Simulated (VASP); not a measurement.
# Si32Ag (a cell with a defect) in VASP: further runs

Si32Ag (a cell with a defect) is run at these levels: PBE; tasks: single point.

Program: VASP 6.6.1. These are calculated values, not measurements. Logs are shortened: lines on timing, memory, paths and dates and some standing lists are left out, and cuts for length are marked.

## Step 1: The cell of the first run

The cell holds a defect, 33 atoms: a = 9.474 Å, b = 9.474 Å, c = 9.474 Å, α = 109.47°, β = 109.47°, γ = 109.47°.

## Step 2: Single point, PBE

Contents of INCAR:

```
SYSTEM = Si32Ag
  PREC = Accurate
  ENCUT = 400
  EDIFF = 1E-6
  ISMEAR = -1
  SIGMA = 0.01
  LREAL = Auto
  LASPH = .TRUE.
  NELM = 120
  ALGO = Normal
  ISIF = 2
  LWAVE = .FALSE.
  LCHARG = .FALSE.
  GGA = PE
  NBANDS = 92
  NELECT = 140.0
  GGA_COMPAT = .FALSE.
```

Contents of KPOINTS:

```
Automatic mesh
0
G
  1 1 1
  0 0 0
```

Contents of POSCAR:

```
Si32Ag
1.0
   -5.4697269702      5.4697269702      5.4697269702
    5.4697269702     -5.4697269702      5.4697269702
    5.4697269702      5.4697269702     -5.4697269702
Si Ag
32 1
Direct
    0.0032100232      0.0002118287      0.2487343089
   -0.0003479277      0.2470023674     -0.0016096809
   -0.0003602253      0.4984445910      0.7469556576
    0.0032037570      0.7487723580      0.5001762671
    0.2499828713      0.0001763851      0.0020037223
    0.2546064113      0.2516162746      0.7516179016
    0.2500624659      0.5019108900      0.5002008713
    0.2377957237      0.7365459494      0.2365864761
    0.5013879574      0.0001532249      0.7640121219
    0.5014472351      0.2636046305      0.5002037070
    0.5014106892      0.5019519609      0.2487685512
    0.5014491061      0.7487318197      0.0019742812
    0.7650978586      0.0001665145      0.5002050831
    0.7529048094      0.2516845416      0.2534659616
    0.7482567356      0.4983738046     -0.0015988130
    0.7527928906      0.7533310916      0.7515698024
    0.0148014371      0.0001990412      0.5001640364
    0.0014088858      0.2502115921      0.2501616646
   -0.0119201778      0.4868176005     -0.0132237738
    0.0014378359      0.7502477797      0.7501860232
    0.2503617701      0.0001513494      0.2491644046
    0.2514166366      0.2501519654      0.0001686898
    0.2514131454      0.5002175442      0.7501938577
    0.2503697490      0.7490643963      0.5002586042
    0.5014635135      0.0002072872      0.0137146727
    0.5014016901      0.2512093097      0.7513169747
    0.5014543368      0.5133550619      0.5001709075
    0.5014115868      0.7490890111      0.2491118937
    0.7524965188      0.0001764589      0.7513169326
    0.7525822373      0.2512526345      0.5002290180
    0.7514249342      0.5002042451      0.2501697246
    0.7514518005      0.7501745620      0.0002019059
    0.5015002450     -0.0000085441      0.5003976754
```

Potentials or basis: VASP PAW PBE potentials, release 64 (Si, Ag).

On the command line:

```sh
> cat potpaw_PBE.64/Si/POTCAR potpaw_PBE.64/Ag/POTCAR > POTCAR
> mpirun -np 1 vasp_gam > vasp.out
```

OUTCAR:

```text
SYSTEM = Si32Ag
   PREC = Accurate
   ENCUT = 400
   EDIFF = 1E-6
   ISMEAR = -1
   LREAL = Auto
   LASPH = .TRUE.
   NELM = 120
   ISIF = 2
   GGA = PE
   NELECT = 140.0

 ion  position               nearest neighbor table
   1  0.003  0.000  0.249-  21 2.34  17 2.35  32 2.37  18 2.37
   2  1.000  0.247  0.998-  29 2.34  19 2.35  18 2.37  22 2.37
   3  1.000  0.498  0.747-  30 2.34  19 2.35  23 2.37  20 2.37
   4  0.003  0.749  0.500-  24 2.34  17 2.35  20 2.37  31 2.37
   5  0.250  0.000  0.002-  21 2.34  25 2.35  20 2.37  22 2.37
   6  0.255  0.252  0.752-  26 2.34  17 2.35  22 2.37  23 2.37
   7  0.250  0.502  0.500-  24 2.34  27 2.35  23 2.37  18 2.37
   8  0.238  0.737  0.237-  19 2.37  21 2.42  28 2.42  24 2.42  33 2.50
   9  0.501  0.000  0.764-  25 2.37  26 2.42  24 2.42  29 2.42  33 2.50
  10  0.501  0.264  0.500-  27 2.37  21 2.42  30 2.42  26 2.42  33 2.50
  11  0.501  0.502  0.249-  28 2.34  27 2.35  31 2.37  22 2.37
  12  0.501  0.749  0.002-  28 2.34  25 2.35  23 2.37  32 2.37
  13  0.765  0.000  0.500-  17 2.37  30 2.42  28 2.42  29 2.42  33 2.50
  14  0.753  0.252  0.253-  30 2.34  25 2.35  18 2.37  31 2.37
  15  0.748  0.498  0.998-  26 2.34  19 2.35  31 2.37  32 2.37
  16  0.753  0.753  0.752-  29 2.34  27 2.35  32 2.37  20 2.37
  17  0.015  0.000  0.500-   6 2.35   4 2.35   1 2.35  13 2.37
  18  0.001  0.250  0.250-  14 2.37   2 2.37   1 2.37   7 2.37
  19  0.988  0.487  0.987-   2 2.35   3 2.35  15 2.35   8 2.37
  20  0.001  0.750  0.750-   5 2.37   4 2.37   3 2.37  16 2.37
  21  0.250  0.000  0.249-   1 2.34   5 2.34  10 2.42   8 2.42  33 2.75
  22  0.251  0.250  0.000-   6 2.37   5 2.37   2 2.37  11 2.37
  23  0.251  0.500  0.750-   3 2.37   7 2.37  12 2.37   6 2.37
  24  0.250  0.749  0.500-   7 2.34   4 2.34   9 2.42   8 2.42  33 2.75
  25  0.501  0.000  0.014-  14 2.35  12 2.35   5 2.35   9 2.37
  26  0.501  0.251  0.751-   6 2.34  15 2.34  10 2.42   9 2.42  33 2.75
  27  0.501  0.513  0.500-  16 2.35  11 2.35   7 2.35  10 2.37
  28  0.501  0.749  0.249-  11 2.34  12 2.34   8 2.42  13 2.42  33 2.75
  29  0.752  0.000  0.751-   2 2.34  16 2.34  13 2.42   9 2.42  33 2.74
  30  0.753  0.251  0.500-   3 2.34  14 2.34  10 2.42  13 2.42  33 2.75
  31  0.751  0.500  0.250-  15 2.37  14 2.37   4 2.37  11 2.37
  32  0.751  0.750  0.000-   1 2.37  12 2.37  16 2.37  15 2.37
  33  0.502  1.000  0.500-   9 2.50  13 2.50   8 2.50  10 2.50  29 2.74  24 2.75  28 2.75  26 2.75
                            30 2.75  21 2.75

  LATTYP: Found a body centered cubic cell.
 ALAT       =    10.9394539404

  Lattice vectors:

 A1 = (  -5.4697269702,   5.4697269702,   5.4697269702)
 A2 = (   5.4697269702,  -5.4697269702,   5.4697269702)
 A3 = (   5.4697269702,   5.4697269702,  -5.4697269702)

Analysis of symmetry for initial positions (statically):
=====================================================================
 Subroutine PRICEL returns:
 Original cell was already a primitive cell.

 Routine SETGRP: Setting up the symmetry group for a
 body centered cubic supercell.

 Subroutine GETGRP returns: Found  1 space group operations
 (whereof  1 operations were pure point group operations)
 out of a pool of 48 trial point group operations.

The static configuration has the point symmetry C_1 .

Analysis of symmetry for dynamics (positions and initial velocities):
=====================================================================
 Subroutine PRICEL returns:
 Original cell was already a primitive cell.

 Routine SETGRP: Setting up the symmetry group for a
 body centered cubic supercell.

 Subroutine GETGRP returns: Found  1 space group operations
 (whereof  1 operations were pure point group operations)
 out of a pool of 48 trial point group operations.

The dynamic configuration has the point symmetry C_1 .

 Subroutine INISYM returns: Found  1 space group operations
 (whereof  1 operations are pure point group operations),
 and found     1 'primitive' translations

----------------------------------------------------------------------------------------

                                     Primitive cell

  volume of cell :     654.5713

  direct lattice vectors                    reciprocal lattice vectors
    -5.469726970  5.469726970  5.469726970     0.000000000  0.091412241  0.091412241
     5.469726970 -5.469726970  5.469726970     0.091412241  0.000000000  0.091412241
     5.469726970  5.469726970 -5.469726970     0.091412241  0.091412241  0.000000000

  length of vectors
     9.473845016  9.473845016  9.473845016     0.129276431  0.129276431  0.129276431

  position of ions in fractional coordinates (direct lattice)
     0.003210023  0.000211829  0.248734309
     0.999652072  0.247002367  0.998390319
     0.999639775  0.498444591  0.746955658
     0.003203757  0.748772358  0.500176267
     0.249982871  0.000176385  0.002003722
     0.254606411  0.251616275  0.751617902
[... 25 lines left out ...]
     0.751451800  0.750174562  0.000201906
     0.501500245  0.999991456  0.500397675

  ion indices of the primitive-cell ions
   primitive index   ion index
                 1           1
                 2           2
                 3           3
                 4           4
                 5           5
                 6           6
[... 25 lines left out ...]
                32          32
                33          33

----------------------------------------------------------------------------------------

 KPOINTS: Automatic mesh

Automatic generation of k-mesh.
 Grid dimensions read from file:
 generate k-points for:    1    1    1

 Generating k-lattice:

  Cartesian coordinates                     Fractional coordinates (reciprocal lattice)
     0.000000000  0.091412241  0.091412241     1.000000000  0.000000000  0.000000000
     0.091412241  0.000000000  0.091412241     0.000000000  1.000000000  0.000000000
     0.091412241  0.091412241  0.000000000     0.000000000  0.000000000  1.000000000

  Length of vectors
     0.129276431  0.129276431  0.129276431

  Shift w.r.t. Gamma in fractional coordinates (k-lattice)
     0.000000000  0.000000000  0.000000000

 Subroutine IBZKPT returns following result:
 ===========================================

 Found      1 irreducible k-points:

 Following reciprocal coordinates:
            Coordinates               Weight
  0.000000  0.000000  0.000000      1.000000
   k-points           NKPTS =      1   k-points in BZ     NKDIM =      1   number of bands    NBANDS=     92
   number of dos      NEDOS =    301   number of ions     NIONS =     33
   total plane-waves  NPLWV = 262144
   dimension x,y,z NGX =    64 NGY =   64 NGZ =   64
   dimension x,y,z NGXF=   128 NGYF=  128 NGZF=  128
   ions per type =              32   1
   NGX,Y,Z   is equivalent  to a cutoff of  11.23, 11.23, 11.23 a.u.
   NGXF,Y,Z  is equivalent  to a cutoff of  22.46, 22.46, 22.46 a.u.
 SYSTEM =  Si32Ag
   PREC   = accura    normal or accurate (medium, high low for compatibility)
   ISTART =      0    job   : 0-new  1-cont  2-samecut
   ICHARG =      2    charge: 1-file 2-atom 10-const
   ISPIN  =      1    spin polarized calculation?
   LNONCOLLINEAR =      F non collinear calculations
   LSORBIT =      F    spin-orbit coupling
   LASPH  =      T    aspherical Exc in radial PAW
   ENCUT  =  400.0 eV  29.40 Ry    5.42 a.u.  15.45 15.45 15.45*2*pi/ulx,y,z
   NELM   =    120;   NELMIN=  2; NELMDL= -5     # of ELM steps
   EDIFF  = 0.1E-05   stopping-criterion for ELM
   LREAL  =      T    real-space projection
   EDIFFG = 0.1E-04   stopping-criterion for IOM
   NSW    =      0    number of steps for IOM
   IBRION =     -1    ionic relax: 0-MD 1-quasi-New 2-CG
   NFREE  =      0    steps in history (QN), initial steepest desc. (CG)
   ISIF   =      2    stress and relaxation
   ISYM   =      2    0-nonsym 1-usesym 2-fastsym
   POTIM  = 0.5000    time-step for ionic-motion
   TEBEG  =    0.0;   TEEND  =   0.0 temperature during run
   PSTRESS=    0.0 pullay stress
   NELECT =     140.0000    total number of electrons
   NUPDOWN=      -1.0000    fix difference up-down
   EMIN   =  10.00;   EMAX   =-10.00  energy-range for DOS
   EFERMI =   0.00;   METHOD = LEGACY
   ISMEAR =    -1;   SIGMA  =   0.01  broadening in eV -4-tet -1-fermi 0-gaus
   EFERMI_NEDOS =   21; number of points for ismear=-14 and -15
   IALGO  =     38    algorithm
   IMIX   =      4    mixing-type and parameters
     AMIX     =   0.40;   BMIX     =  1.00
     AMIX_MAG =   1.60;   BMIX_MAG =  1.00
  volume/ion in A,a.u.               =      19.84       133.86
  Fermi-wavevector in a.u.,A,eV,Ry     =   0.979036  1.850109 13.041333  0.958511
  Thomas-Fermi vector in A             =   2.109858
   LORBIT       =      0    0 simple, 1 ext, 2 COOP (PROOUT), +10 PAW based schemes
   GGA     = PE    functional components
   LHFCALC =     F    Hartree Fock is set to
   AEXX    =    0.0000 exact exchange contribution
   IVDW    =     0    specifies the selected vdW correction
   LEPSILON=     F    determine dielectric tensor
   LRPA    =     F    only Hartree local field effects (RPA)
 non-spin polarized calculation
  energy-cutoff  :      400.00
  volume of cell :      654.57
 maximum number of plane-waves:      5997
 NGX is ok and might be reduce to    64
   NGX = 31   NGY = 31   NGZ = 31

 number of electron     139.9999987 magnetization

 Free energy of the ion-electron system (eV)
  ---------------------------------------------------
  ext. energy  EPLUGINS =         0.00000000
  ---------------------------------------------------
  free energy    TOTEN  =      -162.92699910 eV

  energy without entropy =     -162.92699908  energy(sigma->0) =     -162.92699909

 E-fermi :   6.4352     XC(G=0):  -9.5157

 val. band max:        6.2585496229   @ k =   0.0000   0.0000   0.0000
 cond. band min:       6.6187479828   @ k =   0.0000   0.0000   0.0000
 fundamental gap:      0.3601983598
 Fermi energy:         6.4352078546

 k-point     1 :       0.0000    0.0000    0.0000
  band No.  band energies     occupation
      1      -6.0051      2.00000
      2      -4.2317      2.00000
      3      -4.0505      2.00000
      4      -4.0504      2.00000
      5      -4.0502      2.00000
      6      -3.9780      2.00000
[... 74 lines left out ...]
     81       8.2308      0.00000
     82       8.2309      0.00000
 [bands above 82 left out]

------------------------ aborting loop because EDIFF is reached ----------------------------------------

  FORCE on cell =-STRESS in cart. coord.  units (eV):
  Direction    XX          YY          ZZ          XY          YZ          ZX
  --------------------------------------------------------------------------------------
  -------------------------------------------------------------------------------------
  Total       19.2437587     19.2431537     19.2438730      0.0246775      0.0084995     -0.0201781
  in kB       47.1024557     47.1009747     47.1027354      0.0604025      0.0208041     -0.0493895
  external PRESSURE =      47.1020552 kB  Pullay stress =       0.0000000 kB

 VOLUME and BASIS-vectors are now :
 -----------------------------------------------------------------------------
  energy-cutoff  :      400.00
  volume of cell :      654.57
      direct lattice vectors                 reciprocal lattice vectors
    -5.469726970  5.469726970  5.469726970     0.000000000  0.091412241  0.091412241
     5.469726970 -5.469726970  5.469726970     0.091412241  0.000000000  0.091412241
     5.469726970  5.469726970 -5.469726970     0.091412241  0.091412241  0.000000000

 POSITION                                       TOTAL-FORCE (eV/Angst)
 -----------------------------------------------------------------------------------
      1.34411      1.37691     -1.34179        -0.298900     -0.315064      0.299120
      1.34413      9.57771      1.35794        -0.302124      0.315008     -0.301812
      1.34424      6.82704      4.10847        -0.298608     -0.299687      0.316622
      6.81388     -1.34223      1.37728        -0.301592      0.300464     -0.312782
     -1.35541      1.37733      1.35734         0.301734     -0.311175     -0.301139
      4.09479      4.12750     -1.34224         0.314778      0.299264      0.301845
[... 25 lines left out ...]
     -0.00588      0.00809      8.21238        -0.003610      0.000622      0.001494
      5.46365      0.01043      5.47571         0.001053     -0.003096      0.000935
 -----------------------------------------------------------------------------------
    total drift:                                0.000570      0.002493      0.002838

  FREE ENERGIE OF THE ION-ELECTRON SYSTEM (eV)
  ---------------------------------------------------
  free  energy   TOTEN  =      -162.9269990971 eV

  energy  without entropy=     -162.9269990809  energy(sigma->0) =     -162.92699909
```

It took 76 s on 1 thread of Intel Xeon 8481C, shared host; peak memory 0.52 GiB.

Results:

* Free energy: -162.9270 eV
* Largest force: 0.531 eV/Å

Forces on the atoms (eV/Å):
```
Si  -0.299 -0.315  0.299
Si  -0.302  0.315 -0.302
Si  -0.299 -0.300  0.317
Si  -0.302  0.300 -0.313
Si   0.302 -0.311 -0.301
Si   0.315  0.299  0.302
Si   0.299 -0.302 -0.314
Si  -0.016 -0.017 -0.018
Si   0.013  0.013 -0.011
Si   0.019 -0.017  0.019
Si  -0.316 -0.299  0.299
Si  -0.311  0.302 -0.302
Si  -0.014  0.015  0.014
Si   0.301  0.300  0.312
Si   0.315 -0.304 -0.302
Si   0.300  0.316  0.301
Si   0.258 -0.258 -0.259
Si  -0.002  0.003  0.003
Si   0.260  0.259  0.257
Si  -0.002  0.000 -0.002
Si  -0.003 -0.390  0.002
Si   0.001  0.002  0.002
Si  -0.003  0.004  0.001
Si  -0.001  0.000 -0.389
Si  -0.256 -0.257  0.254
Si   0.388  0.001  0.001
Si  -0.255  0.255 -0.258
Si  -0.388 -0.001  0.002
Si   0.001  0.387 -0.001
Si  -0.001 -0.002  0.384
Si   0.000  0.002  0.001
Si  -0.004  0.001  0.001
Ag   0.001 -0.003  0.001
```

Caveat: the k points lie up to 0.81 Å⁻¹ apart, too coarse for converged energies, forces and pressures; the cell carries a net charge on a neutralising background, which shifts energy and pressure; the cell is charged against a uniform background, so pressure and absolute levels hang on convention.

## Step 3: Single point, PBE

Contents of INCAR:

```
PREC = Accurate ; ENCUT = 400
EDIFF = 1E-6 ; ISMEAR = 0
SIGMA = 0.01 ; LREAL = Auto
LASPH = T ; NELM = 120
ALGO = Normal ; ISIF = 2
LWAVE = F ; LCHARG = T
GGA = PE ; LELF = T
LVHAR = T ; NBANDS = 92
NELECT = 138.0 ; GGA_COMPAT = F
```

Contents of KPOINTS:

```
Automatic mesh
0
Gamma
  1 1 1
  0.25 0.25 0.25
```

Contents of POSCAR:

```
Si32Ag
1.0
   -5.4697269700      5.4697269700      5.4697269700
    5.4697269700     -5.4697269700      5.4697269700
    5.4697269700      5.4697269700     -5.4697269700
Si Ag
32 1
Direct
   -0.0018395006     -0.0001334457      0.2484957886
    0.0009108296      0.2494558574      0.0016099950
    0.0009939783      0.5014426675      0.7498294690
   -0.0017731972      0.7481755657      0.4999799124
    0.2481663258     -0.0000255010     -0.0017314149
    0.2497826543      0.2517127842      0.7516720533
    0.2481120012      0.4985667976      0.5000218772
    0.2354191698      0.7361209601      0.2357954510
    0.4994483486      0.0000834010      0.7642824181
    0.4995283153      0.2641388750      0.5001270424
    0.4995371233      0.4986545189      0.2485763367
    0.4996312339      0.7482768124     -0.0011615668
    0.7640107161     -0.0000147875      0.4999153491
    0.7514599883      0.2519534860      0.2504091603
    0.7495154664      0.5012905012      0.0012831843
    0.7513526755      0.7504764415      0.7519560716
    0.0098036067     -0.0000765934      0.5001670198
   -0.0002789195      0.2499229559      0.2502463265
   -0.0100306485      0.4898760663     -0.0098302642
   -0.0004467039      0.7500338655      0.7500768475
    0.2450448905      0.0001421934      0.2452229468
    0.2495851605      0.2500194134      0.0000334523
    0.2494986296      0.5000369940      0.7499567920
    0.2452704037      0.7455329402      0.5000161285
    0.5000647089      0.0000362899      0.0102221646
    0.4994584675      0.2543917862      0.7544746109
    0.4999032941      0.5100563056      0.5003678459
    0.4997235657      0.7456785169      0.2458419908
    0.7540367979     -0.0000204069      0.7543265656
    0.7541935735      0.2544434588      0.5000236516
    0.7495037320      0.5001995056      0.2498935369
    0.7495277484      0.7498702909      0.0000962087
    0.5000330365      0.0000782150      0.5001602156
```

Potentials or basis: VASP PAW PBE potentials, release 64 (Si, Ag).

On the command line:

```sh
> cat potpaw_PBE.64/Si/POTCAR potpaw_PBE.64/Ag/POTCAR > POTCAR
> mpirun -np 1 vasp_std > vasp.out
```

Run time: 3.7 min. Hardware: 1 thread of Intel Xeon (Emerald Rapids), shared host; peak memory 0.53 GiB.

The run converged. Its results:

```yaml
Free_energy: -177.7514 eV
Largest_force: 0.024 eV/Å
```

Forces in eV/Å, atoms in the order of the input:
```
Si  -0.010 -0.002  0.009
Si  -0.011 -0.009  0.014
Si  -0.004 -0.001 -0.006
Si   0.002  0.006  0.004
Si   0.018  0.014 -0.007
Si   0.006  0.007  0.006
Si   0.009 -0.001  0.007
Si   0.003  0.010 -0.002
Si  -0.018  0.004  0.006
Si  -0.017  0.000  0.001
Si  -0.006 -0.004  0.006
Si  -0.008 -0.003 -0.005
Si   0.005  0.008  0.003
Si   0.004  0.002 -0.004
Si  -0.002 -0.003 -0.004
Si  -0.003 -0.004  0.003
Si   0.002 -0.006 -0.006
Si   0.006 -0.005 -0.005
Si   0.013 -0.007 -0.002
Si  -0.008 -0.002  0.002
Si   0.002  0.012 -0.002
Si   0.001  0.002 -0.001
Si   0.003  0.007  0.005
Si   0.003 -0.007 -0.005
Si   0.003 -0.016 -0.001
Si   0.006  0.006  0.004
Si  -0.005 -0.004 -0.004
Si  -0.009 -0.008 -0.003
Si   0.012  0.002 -0.002
Si   0.007 -0.005 -0.002
Si  -0.007  0.008 -0.009
Si   0.002  0.004  0.005
Ag   0.003 -0.006 -0.005
```

Levels at points of the mesh, in eV from the Fermi level:
```csv
k point,band 66,band 67,band 68,band 69,band 70,band 71,band 72,band 73
"(0.25, 0.25, 0.25)",-0.20,-0.19,-0.09,-0.08,1.43,1.91,1.91,1.91
```

Caveat: the k points lie up to 0.81 Å⁻¹ apart, too coarse for converged energies, forces and pressures; the cell carries a net charge on a neutralising background, which shifts energy and pressure; the cell is charged against a uniform background, so pressure and absolute levels hang on convention.
